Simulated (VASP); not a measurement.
# Ga3Sn (Pm-3m) in VASP: notebook

Runs on Ga3Sn. Level: PBEsol. Tasks: single point.

All numbers are computed with VASP 6.6.1; they aren't measurements. Logs are shortened: lines on timing, memory, paths and dates and some standing lists are left out, and cuts for length are marked.

## (1) The cell of the first run

The structure is cubic, space group Pm-3m (No. 221). Conventional cell: a = 4.301 Å, b = 4.301 Å, c = 4.301 Å, α = 90.00°, β = 90.00°, γ = 90.00°. Within 4.0 Å of Ga (site symmetry 4/mmm) lie 8 Ga at 3.04 Å and 4 Sn at 3.04 Å. Within 4.0 Å of Sn (site symmetry m-3m) lie 12 Ga at 3.04 Å.

## (2) Single point, PBEsol

Contents of INCAR:

```
ALGO = Normal
EDIFF = 1E-6
ENCUT = 500
GGA = PS
GGA_COMPAT = False
ISIF = 2
ISMEAR = -1
LASPH = True
LCHARG = False
LREAL = False
LWAVE = False
NBANDS = 34
NELM = 120
PREC = Accurate
SIGMA = 0.1
```

Contents of KPOINTS:

```
k-points
0
Gamma
  5 5 5
```

Contents of POSCAR:

```
Ga3Sn
1.0
    4.3010690611      0.0000000000      0.0000000000
    0.0000000000      4.3010690611      0.0000000000
    0.0000000000      0.0000000000      4.3010690611
Ga Sn
3 1
Direct
    0.0000000000      0.5000000000      0.5000000000
    0.5000000000      0.0000000000      0.5000000000
    0.5000000000      0.5000000000      0.0000000000
    0.0000000000      0.0000000000      0.0000000000
```

Potentials or basis: VASP PAW PBE potentials, release 64 (Ga_d, Sn_d).

Run with:

```console
$ cat potpaw_PBE.64/Ga_d/POTCAR potpaw_PBE.64/Sn_d/POTCAR > POTCAR
$ mpirun -np 1 vasp_std > vasp.out
```

OUTCAR:

```text
EDIFF = 1E-6
   ENCUT = 500
   GGA = PS
   ISIF = 2
   ISMEAR = -1
   LASPH = True
   LREAL = False
   NELM = 120
   PREC = Accurate

 ion  position               nearest neighbor table
   1  0.000  0.500  0.500-   4 3.04   4 3.04   4 3.04   4 3.04
   2  0.500  0.000  0.500-   4 3.04   4 3.04   4 3.04   4 3.04
   3  0.500  0.500  0.000-   4 3.04   4 3.04   4 3.04   4 3.04
   4  0.000  0.000  0.000-   1 3.04   2 3.04   3 3.04   1 3.04   2 3.04   1 3.04   3 3.04   1 3.04
                             2 3.04   3 3.04   2 3.04   3 3.04

  LATTYP: Found a simple cubic cell.
 ALAT       =     4.3010690611

  Lattice vectors:

 A1 = (   4.3010690611,   0.0000000000,   0.0000000000)
 A2 = (   0.0000000000,   4.3010690611,   0.0000000000)
 A3 = (   0.0000000000,   0.0000000000,   4.3010690611)

Analysis of symmetry for initial positions (statically):
=====================================================================
 Subroutine PRICEL returns:
 Original cell was already a primitive cell.

 Routine SETGRP: Setting up the symmetry group for a
 simple cubic supercell.

 Subroutine GETGRP returns: Found 48 space group operations
 (whereof 48 operations were pure point group operations)
 out of a pool of 48 trial point group operations.

The static configuration has the point symmetry O_h .

Analysis of symmetry for dynamics (positions and initial velocities):
=====================================================================
 Subroutine PRICEL returns:
 Original cell was already a primitive cell.

 Routine SETGRP: Setting up the symmetry group for a
 simple cubic supercell.

 Subroutine GETGRP returns: Found 48 space group operations
 (whereof 48 operations were pure point group operations)
 out of a pool of 48 trial point group operations.

The dynamic configuration has the point symmetry O_h .

 Subroutine INISYM returns: Found 48 space group operations
 (whereof 48 operations are pure point group operations),
 and found     1 'primitive' translations

----------------------------------------------------------------------------------------

                                     Primitive cell

  volume of cell :      79.5663

  direct lattice vectors                    reciprocal lattice vectors
     4.301069061  0.000000000  0.000000000     0.232500336  0.000000000  0.000000000
     0.000000000  4.301069061  0.000000000     0.000000000  0.232500336  0.000000000
     0.000000000  0.000000000  4.301069061     0.000000000  0.000000000  0.232500336

  length of vectors
     4.301069061  4.301069061  4.301069061     0.232500336  0.232500336  0.232500336

  position of ions in fractional coordinates (direct lattice)
     0.000000000  0.500000000  0.500000000
     0.500000000  0.000000000  0.500000000
     0.500000000  0.500000000  0.000000000
     0.000000000  0.000000000  0.000000000

  ion indices of the primitive-cell ions
   primitive index   ion index
                 1           1
                 2           2
                 3           3
                 4           4

----------------------------------------------------------------------------------------

 KPOINTS: k-points

Automatic generation of k-mesh.
 Grid dimensions read from file:
 generate k-points for:    5    5    5

 Generating k-lattice:

  Cartesian coordinates                     Fractional coordinates (reciprocal lattice)
     0.046500067  0.000000000  0.000000000     0.200000000  0.000000000  0.000000000
     0.000000000  0.046500067  0.000000000     0.000000000  0.200000000  0.000000000
     0.000000000  0.000000000  0.046500067     0.000000000  0.000000000  0.200000000

  Length of vectors
     0.046500067  0.046500067  0.046500067

  Shift w.r.t. Gamma in fractional coordinates (k-lattice)
     0.000000000  0.000000000  0.000000000

 Subroutine IBZKPT returns following result:
 ===========================================

 Found     10 irreducible k-points:

 Following reciprocal coordinates:
            Coordinates               Weight
  0.000000  0.000000  0.000000      1.000000
  0.200000  0.000000  0.000000      6.000000
  0.400000  0.000000  0.000000      6.000000
  0.200000  0.200000  0.000000     12.000000
  0.400000  0.200000  0.000000     24.000000
  0.400000  0.400000  0.000000     12.000000
  0.200000  0.200000  0.200000      8.000000
  0.400000  0.200000  0.200000     24.000000
  0.400000  0.400000  0.200000     24.000000
  0.400000  0.400000  0.400000      8.000000
   k-points           NKPTS =     10   k-points in BZ     NKDIM =     10   number of bands    NBANDS=     34
   number of dos      NEDOS =    301   number of ions     NIONS =      4
   total plane-waves  NPLWV =  32768
   dimension x,y,z NGX =    32 NGY =   32 NGZ =   32
   dimension x,y,z NGXF=    64 NGYF=   64 NGZF=   64
   ions per type =               3   1
   NGX,Y,Z   is equivalent  to a cutoff of  12.37, 12.37, 12.37 a.u.
   NGXF,Y,Z  is equivalent  to a cutoff of  24.74, 24.74, 24.74 a.u.
 SYSTEM =  unknown system
   PREC   = accura    normal or accurate (medium, high low for compatibility)
   ISTART =      0    job   : 0-new  1-cont  2-samecut
   ICHARG =      2    charge: 1-file 2-atom 10-const
   ISPIN  =      1    spin polarized calculation?
   LNONCOLLINEAR =      F non collinear calculations
   LSORBIT =      F    spin-orbit coupling
   LASPH  =      T    aspherical Exc in radial PAW
   ENCUT  =  500.0 eV  36.75 Ry    6.06 a.u.   7.84  7.84  7.84*2*pi/ulx,y,z
   NELM   =    120;   NELMIN=  2; NELMDL= -5     # of ELM steps
   EDIFF  = 0.1E-05   stopping-criterion for ELM
   LREAL  =      F    real-space projection
   EDIFFG = 0.1E-04   stopping-criterion for IOM
   NSW    =      0    number of steps for IOM
   IBRION =     -1    ionic relax: 0-MD 1-quasi-New 2-CG
   NFREE  =      0    steps in history (QN), initial steepest desc. (CG)
   ISIF   =      2    stress and relaxation
   ISYM   =      2    0-nonsym 1-usesym 2-fastsym
   POTIM  = 0.5000    time-step for ionic-motion
   TEBEG  =    0.0;   TEEND  =   0.0 temperature during run
   PSTRESS=    0.0 pullay stress
   NELECT =      53.0000    total number of electrons
   NUPDOWN=      -1.0000    fix difference up-down
   EMIN   =  10.00;   EMAX   =-10.00  energy-range for DOS
   EFERMI =   0.00;   METHOD = LEGACY
   ISMEAR =    -1;   SIGMA  =   0.10  broadening in eV -4-tet -1-fermi 0-gaus
   EFERMI_NEDOS =   21; number of points for ismear=-14 and -15
   IALGO  =     38    algorithm
   IMIX   =      4    mixing-type and parameters
     AMIX     =   0.40;   BMIX     =  1.00
     AMIX_MAG =   1.60;   BMIX_MAG =  1.00
  volume/ion in A,a.u.               =      19.89       134.23
  Fermi-wavevector in a.u.,A,eV,Ry     =   1.429740  2.701817 27.812433  2.044156
  Thomas-Fermi vector in A             =   2.549661
   LORBIT       =      0    0 simple, 1 ext, 2 COOP (PROOUT), +10 PAW based schemes
   GGA     = PS    functional components
   LHFCALC =     F    Hartree Fock is set to
   AEXX    =    0.0000 exact exchange contribution
   IVDW    =     0    specifies the selected vdW correction
   LEPSILON=     F    determine dielectric tensor
   LRPA    =     F    only Hartree local field effects (RPA)
 non-spin polarized calculation
  energy-cutoff  :      500.00
  volume of cell :       79.57
 maximum number of plane-waves:      2030
 NGX is ok and might be reduce to    32
   NGX = 15   NGY = 15   NGZ = 15

 number of electron      53.0000049 magnetization

 Free energy of the ion-electron system (eV)
  ---------------------------------------------------
  ext. energy  EPLUGINS =         0.00000000
  ---------------------------------------------------
  free energy    TOTEN  =       -14.05080342 eV

  energy without entropy =      -13.96866435  energy(sigma->0) =      -14.00973389

 E-fermi :   6.8975     XC(G=0): -11.1995

 val. band max:        6.7856449662   @ k =   0.2000   0.2000   0.0000
 cond. band min:       6.9163316057   @ k =   0.4000   0.2000   0.0000
 fundamental gap:      0.1306866395
 Fermi energy:         6.8975485785

 k-point     1 :       0.0000    0.0000    0.0000
  band No.  band energies     occupation
      1     -14.5789      2.00000
      2     -14.5789      2.00000
      3     -14.5710      2.00000
      4     -14.5710      2.00000
      5     -14.5710      2.00000
      6      -8.2053      2.00000
[... 26 lines left out ...]
     33      10.9800      0.00000
     34      14.4284      0.00000

 k-point     2 :       0.2000    0.0000    0.0000
  band No.  band energies     occupation
      1     -14.5780      2.00000
      2     -14.5728      2.00000
      3     -14.5718      2.00000
      4     -14.5718      2.00000
      5     -14.5707      2.00000
      6      -8.1834      2.00000
[... 26 lines left out ...]
     33      11.3408      0.00000
     34      14.8122      0.00000

 k-point     3 :       0.4000    0.0000    0.0000
  band No.  band energies     occupation
      1     -14.5766      2.00000
      2     -14.5730      2.00000
      3     -14.5730      2.00000
      4     -14.5703      2.00000
      5     -14.5629      2.00000
      6      -8.1749      2.00000
[... 26 lines left out ...]
     33      12.4405      0.00000
     34      14.2389      0.00000
[... 186 lines left out ...]
 k-point     9 :       0.4000    0.4000    0.2000
  band No.  band energies     occupation
      1     -14.5806      2.00000
      2     -14.5756      2.00000
      3     -14.5756      2.00000
      4     -14.5636      2.00000
      5     -14.5541      2.00000
      6      -8.1494      2.00000
[... 26 lines left out ...]
     33      13.6354      0.00000
     34      13.6396      0.00000

 k-point    10 :       0.4000    0.4000    0.4000
  band No.  band energies     occupation
      1     -14.5805      2.00000
      2     -14.5805      2.00000
      3     -14.5804      2.00000
      4     -14.5545      2.00000
      5     -14.5545      2.00000
      6      -8.1859      2.00000
[... 26 lines left out ...]
     33      14.9721      0.00000
     34      14.9729      0.00000

------------------------ aborting loop because EDIFF is reached ----------------------------------------

  FORCE on cell =-STRESS in cart. coord.  units (eV):
  Direction    XX          YY          ZZ          XY          YZ          ZX
  --------------------------------------------------------------------------------------
  -------------------------------------------------------------------------------------
  Total        0.4664476      0.4664476      0.4664476     -0.0000000     -0.0000000     -0.0000000
  in kB        9.3925638      9.3925638      9.3925638     -0.0000000     -0.0000000     -0.0000000
  external PRESSURE =       9.3925638 kB  Pullay stress =       0.0000000 kB

 VOLUME and BASIS-vectors are now :
 -----------------------------------------------------------------------------
  energy-cutoff  :      500.00
  volume of cell :       79.57
      direct lattice vectors                 reciprocal lattice vectors
     4.301069061  0.000000000  0.000000000     0.232500336  0.000000000  0.000000000
     0.000000000  4.301069061  0.000000000     0.000000000  0.232500336  0.000000000
     0.000000000  0.000000000  4.301069061     0.000000000  0.000000000  0.232500336

 POSITION                                       TOTAL-FORCE (eV/Angst)
 -----------------------------------------------------------------------------------
      0.00000      2.15053      2.15053         0.000000      0.000000      0.000000
      2.15053      0.00000      2.15053         0.000000      0.000000      0.000000
      2.15053      2.15053      0.00000         0.000000      0.000000      0.000000
      0.00000      0.00000      0.00000         0.000000      0.000000      0.000000
 -----------------------------------------------------------------------------------
    total drift:                                0.000000     -0.000000     -0.000000

  FREE ENERGIE OF THE ION-ELECTRON SYSTEM (eV)
  ---------------------------------------------------
  free  energy   TOTEN  =       -14.0508034241 eV

  energy  without entropy=      -13.9686643540  energy(sigma->0) =      -14.00973389
```

Run time: 11 s. Hardware: 1 thread of Intel Xeon 8481C, shared host; peak memory 0.18 GiB.

What came out:

```yaml
Free_energy: -14.0508 eV
Pressure: 0.9 GPa
Band_gap_on_the_k_mesh: zero (an odd number of electrons rules out a gap without spin polarisation)
```

Caveat: the PAW data sets were made with another functional, which shifts forces and pressure a little; spin-orbit coupling is left out, which moves the levels of the heavy elements.

## (3) Single point, PBEsol

This run uses another cell than the first one, of 21.78 Å³/atom.

Contents of INCAR:

```
SYSTEM = Ga3Sn
PREC     = Accurate       ! precision mode
ENCUT    = 500            ! plane-wave cutoff, eV
EDIFF    = 1E-6           ! SCF threshold, eV
ISMEAR   = -1             ! smearing method
SIGMA    = 0.1            ! smearing width, eV
LREAL    = .False.        ! projectors in reciprocal space
LASPH    = .True.         ! aspherical terms in the spheres
NELM     = 120            ! most SCF steps
ALGO     = Normal         ! electronic algorithm
ISIF     = 2              ! what is computed and relaxed
LWAVE    = .False.        ! write WAVECAR
LCHARG   = .False.        ! write CHGCAR
GGA      = PS             ! functional
NBANDS   = 34             ! bands
GGA_COMPAT= .False.
```

Contents of KPOINTS:

```
Automatic mesh
0
Gamma
  5 5 5
  0 0 0
```

Contents of POSCAR:

```
Ga3Sn
1.0
    4.4328155500      0.0000000000      0.0000000000
    0.0000000000      4.4328155500      0.0000000000
    0.0000000000      0.0000000000      4.4328155500
Ga Sn
3 1
Direct
    0.0000000000      0.5000000000      0.5000000000
    0.5000000000      0.0000000000      0.5000000000
    0.5000000000      0.5000000000      0.0000000000
    0.0000000000      0.0000000000      0.0000000000
```

Potentials or basis: VASP PAW PBE potentials, release 64 (Ga_d, Sn_d).

Run with:

```console
$ cat potpaw_PBE.64/Ga_d/POTCAR potpaw_PBE.64/Sn_d/POTCAR > POTCAR
$ mpirun -np 1 vasp_std > vasp.out
```

OUTCAR:

```text
SYSTEM = Ga3Sn
   PREC = Accurate
   ENCUT = 500
   EDIFF = 1E-6
   ISMEAR = -1
   LREAL = .False.
   LASPH = .True.
   NELM = 120
   ISIF = 2
   GGA = PS

 ion  position               nearest neighbor table
   1  0.000  0.500  0.500-   4 3.13   4 3.13   4 3.13   4 3.13
   2  0.500  0.000  0.500-   4 3.13   4 3.13   4 3.13   4 3.13
   3  0.500  0.500  0.000-   4 3.13   4 3.13   4 3.13   4 3.13
   4  0.000  0.000  0.000-   1 3.13   2 3.13   3 3.13   1 3.13   2 3.13   1 3.13   3 3.13   1 3.13
                             2 3.13   3 3.13   2 3.13   3 3.13

  LATTYP: Found a simple cubic cell.
 ALAT       =     4.4328155500

  Lattice vectors:

 A1 = (   4.4328155500,   0.0000000000,   0.0000000000)
 A2 = (   0.0000000000,   4.4328155500,   0.0000000000)
 A3 = (   0.0000000000,   0.0000000000,   4.4328155500)

Analysis of symmetry for initial positions (statically):
=====================================================================
 Subroutine PRICEL returns:
 Original cell was already a primitive cell.

[... 153 lines left out ...]
  free energy    TOTEN  =       -13.98622545 eV

  energy without entropy =      -13.90367123  energy(sigma->0) =      -13.94494834

 E-fermi :   5.9260     XC(G=0): -10.7537

 val. band max:        5.8401432471   @ k =   0.4000   0.2000   0.0000
 cond. band min:       5.9346235622   @ k =   0.2000   0.2000   0.0000
 fundamental gap:      0.0944803151
 Fermi energy:         5.9260324311

 k-point     1 :       0.0000    0.0000    0.0000
  band No.  band energies     occupation
      1     -15.4449      2.00000
      2     -15.4449      2.00000
      3     -15.4401      2.00000
      4     -15.4401      2.00000
      5     -15.4401      2.00000
      6      -9.0294      2.00000
[... 359 lines left out ...]
     33      13.4309      0.00000
     34      13.4316      0.00000

------------------------ aborting loop because EDIFF is reached ----------------------------------------

  FORCE on cell =-STRESS in cart. coord.  units (eV):
  Direction    XX          YY          ZZ          XY          YZ          ZX
  --------------------------------------------------------------------------------------
  -------------------------------------------------------------------------------------
  Total       -1.8034987     -1.8034987     -1.8034987      0.0000000      0.0000000     -0.0000000
  in kB      -33.1732052    -33.1732052    -33.1732052      0.0000000      0.0000000     -0.0000000
  external PRESSURE =     -33.1732052 kB  Pullay stress =       0.0000000 kB

 VOLUME and BASIS-vectors are now :
 -----------------------------------------------------------------------------
  energy-cutoff  :      500.00
  volume of cell :       87.10
      direct lattice vectors                 reciprocal lattice vectors
     4.432815550  0.000000000  0.000000000     0.225590257  0.000000000  0.000000000
     0.000000000  4.432815550  0.000000000     0.000000000  0.225590257  0.000000000
     0.000000000  0.000000000  4.432815550     0.000000000  0.000000000  0.225590257

 POSITION                                       TOTAL-FORCE (eV/Angst)
 -----------------------------------------------------------------------------------
      0.00000      2.21641      2.21641         0.000000      0.000000      0.000000
      2.21641      0.00000      2.21641         0.000000      0.000000      0.000000
      2.21641      2.21641      0.00000         0.000000      0.000000      0.000000
      0.00000      0.00000      0.00000         0.000000      0.000000      0.000000
 -----------------------------------------------------------------------------------
    total drift:                                0.000000     -0.000000     -0.000000

  FREE ENERGIE OF THE ION-ELECTRON SYSTEM (eV)
  ---------------------------------------------------
  free  energy   TOTEN  =       -13.9862254458 eV

  energy  without entropy=      -13.9036712259  energy(sigma->0) =      -13.94494834
```

stdout:

```text
POSCAR found type information on POSCAR GaSn
 POSCAR found :  2 types and       4 ions
 scaLAPACK will be used
 -----------------------------------------------------------------------------
|                                                                             |
|                                                                             |
|     You enforced a specific xc type in the INCAR file but a different       |
|     I HOPE YOU KNOW WHAT YOU ARE DOING!                                     |
|                                                                             |
 -----------------------------------------------------------------------------

 LDA part: xc-table for (Slater+PW92), standard interpolation
 POSCAR, INCAR and KPOINTS ok, starting setup
 FFT: planning ... GRIDC
 FFT: planning ... GRID_SOFT
 FFT: planning ... GRID
 WAVECAR not read
 entering main loop
```

It used 24 s of CPU time on 1 thread of Intel Xeon 8481C (shared host).

What came out:

- Free energy: -13.9862 eV
- Pressure: -3.3 GPa
- Band gap on the k mesh: zero (an odd number of electrons rules out a gap without spin polarisation)

Levels at points of the mesh, in eV from the Fermi level:
```tsv
k point	band 23	band 24	band 25	band 26	band 27	band 28	band 29	band 30
(0.00, 0.00, 0.00)	-2.97	-2.97	-2.83	-2.83	-2.83	3.86	3.86	3.86
```

Caveat: the cell stands under tension; the PAW data sets were made with another functional, which shifts forces and pressure a little; spin-orbit coupling is left out, which moves the levels of the heavy elements.

The gap in the log of VASP goes by the Fermi energy; the results here count the filled bands.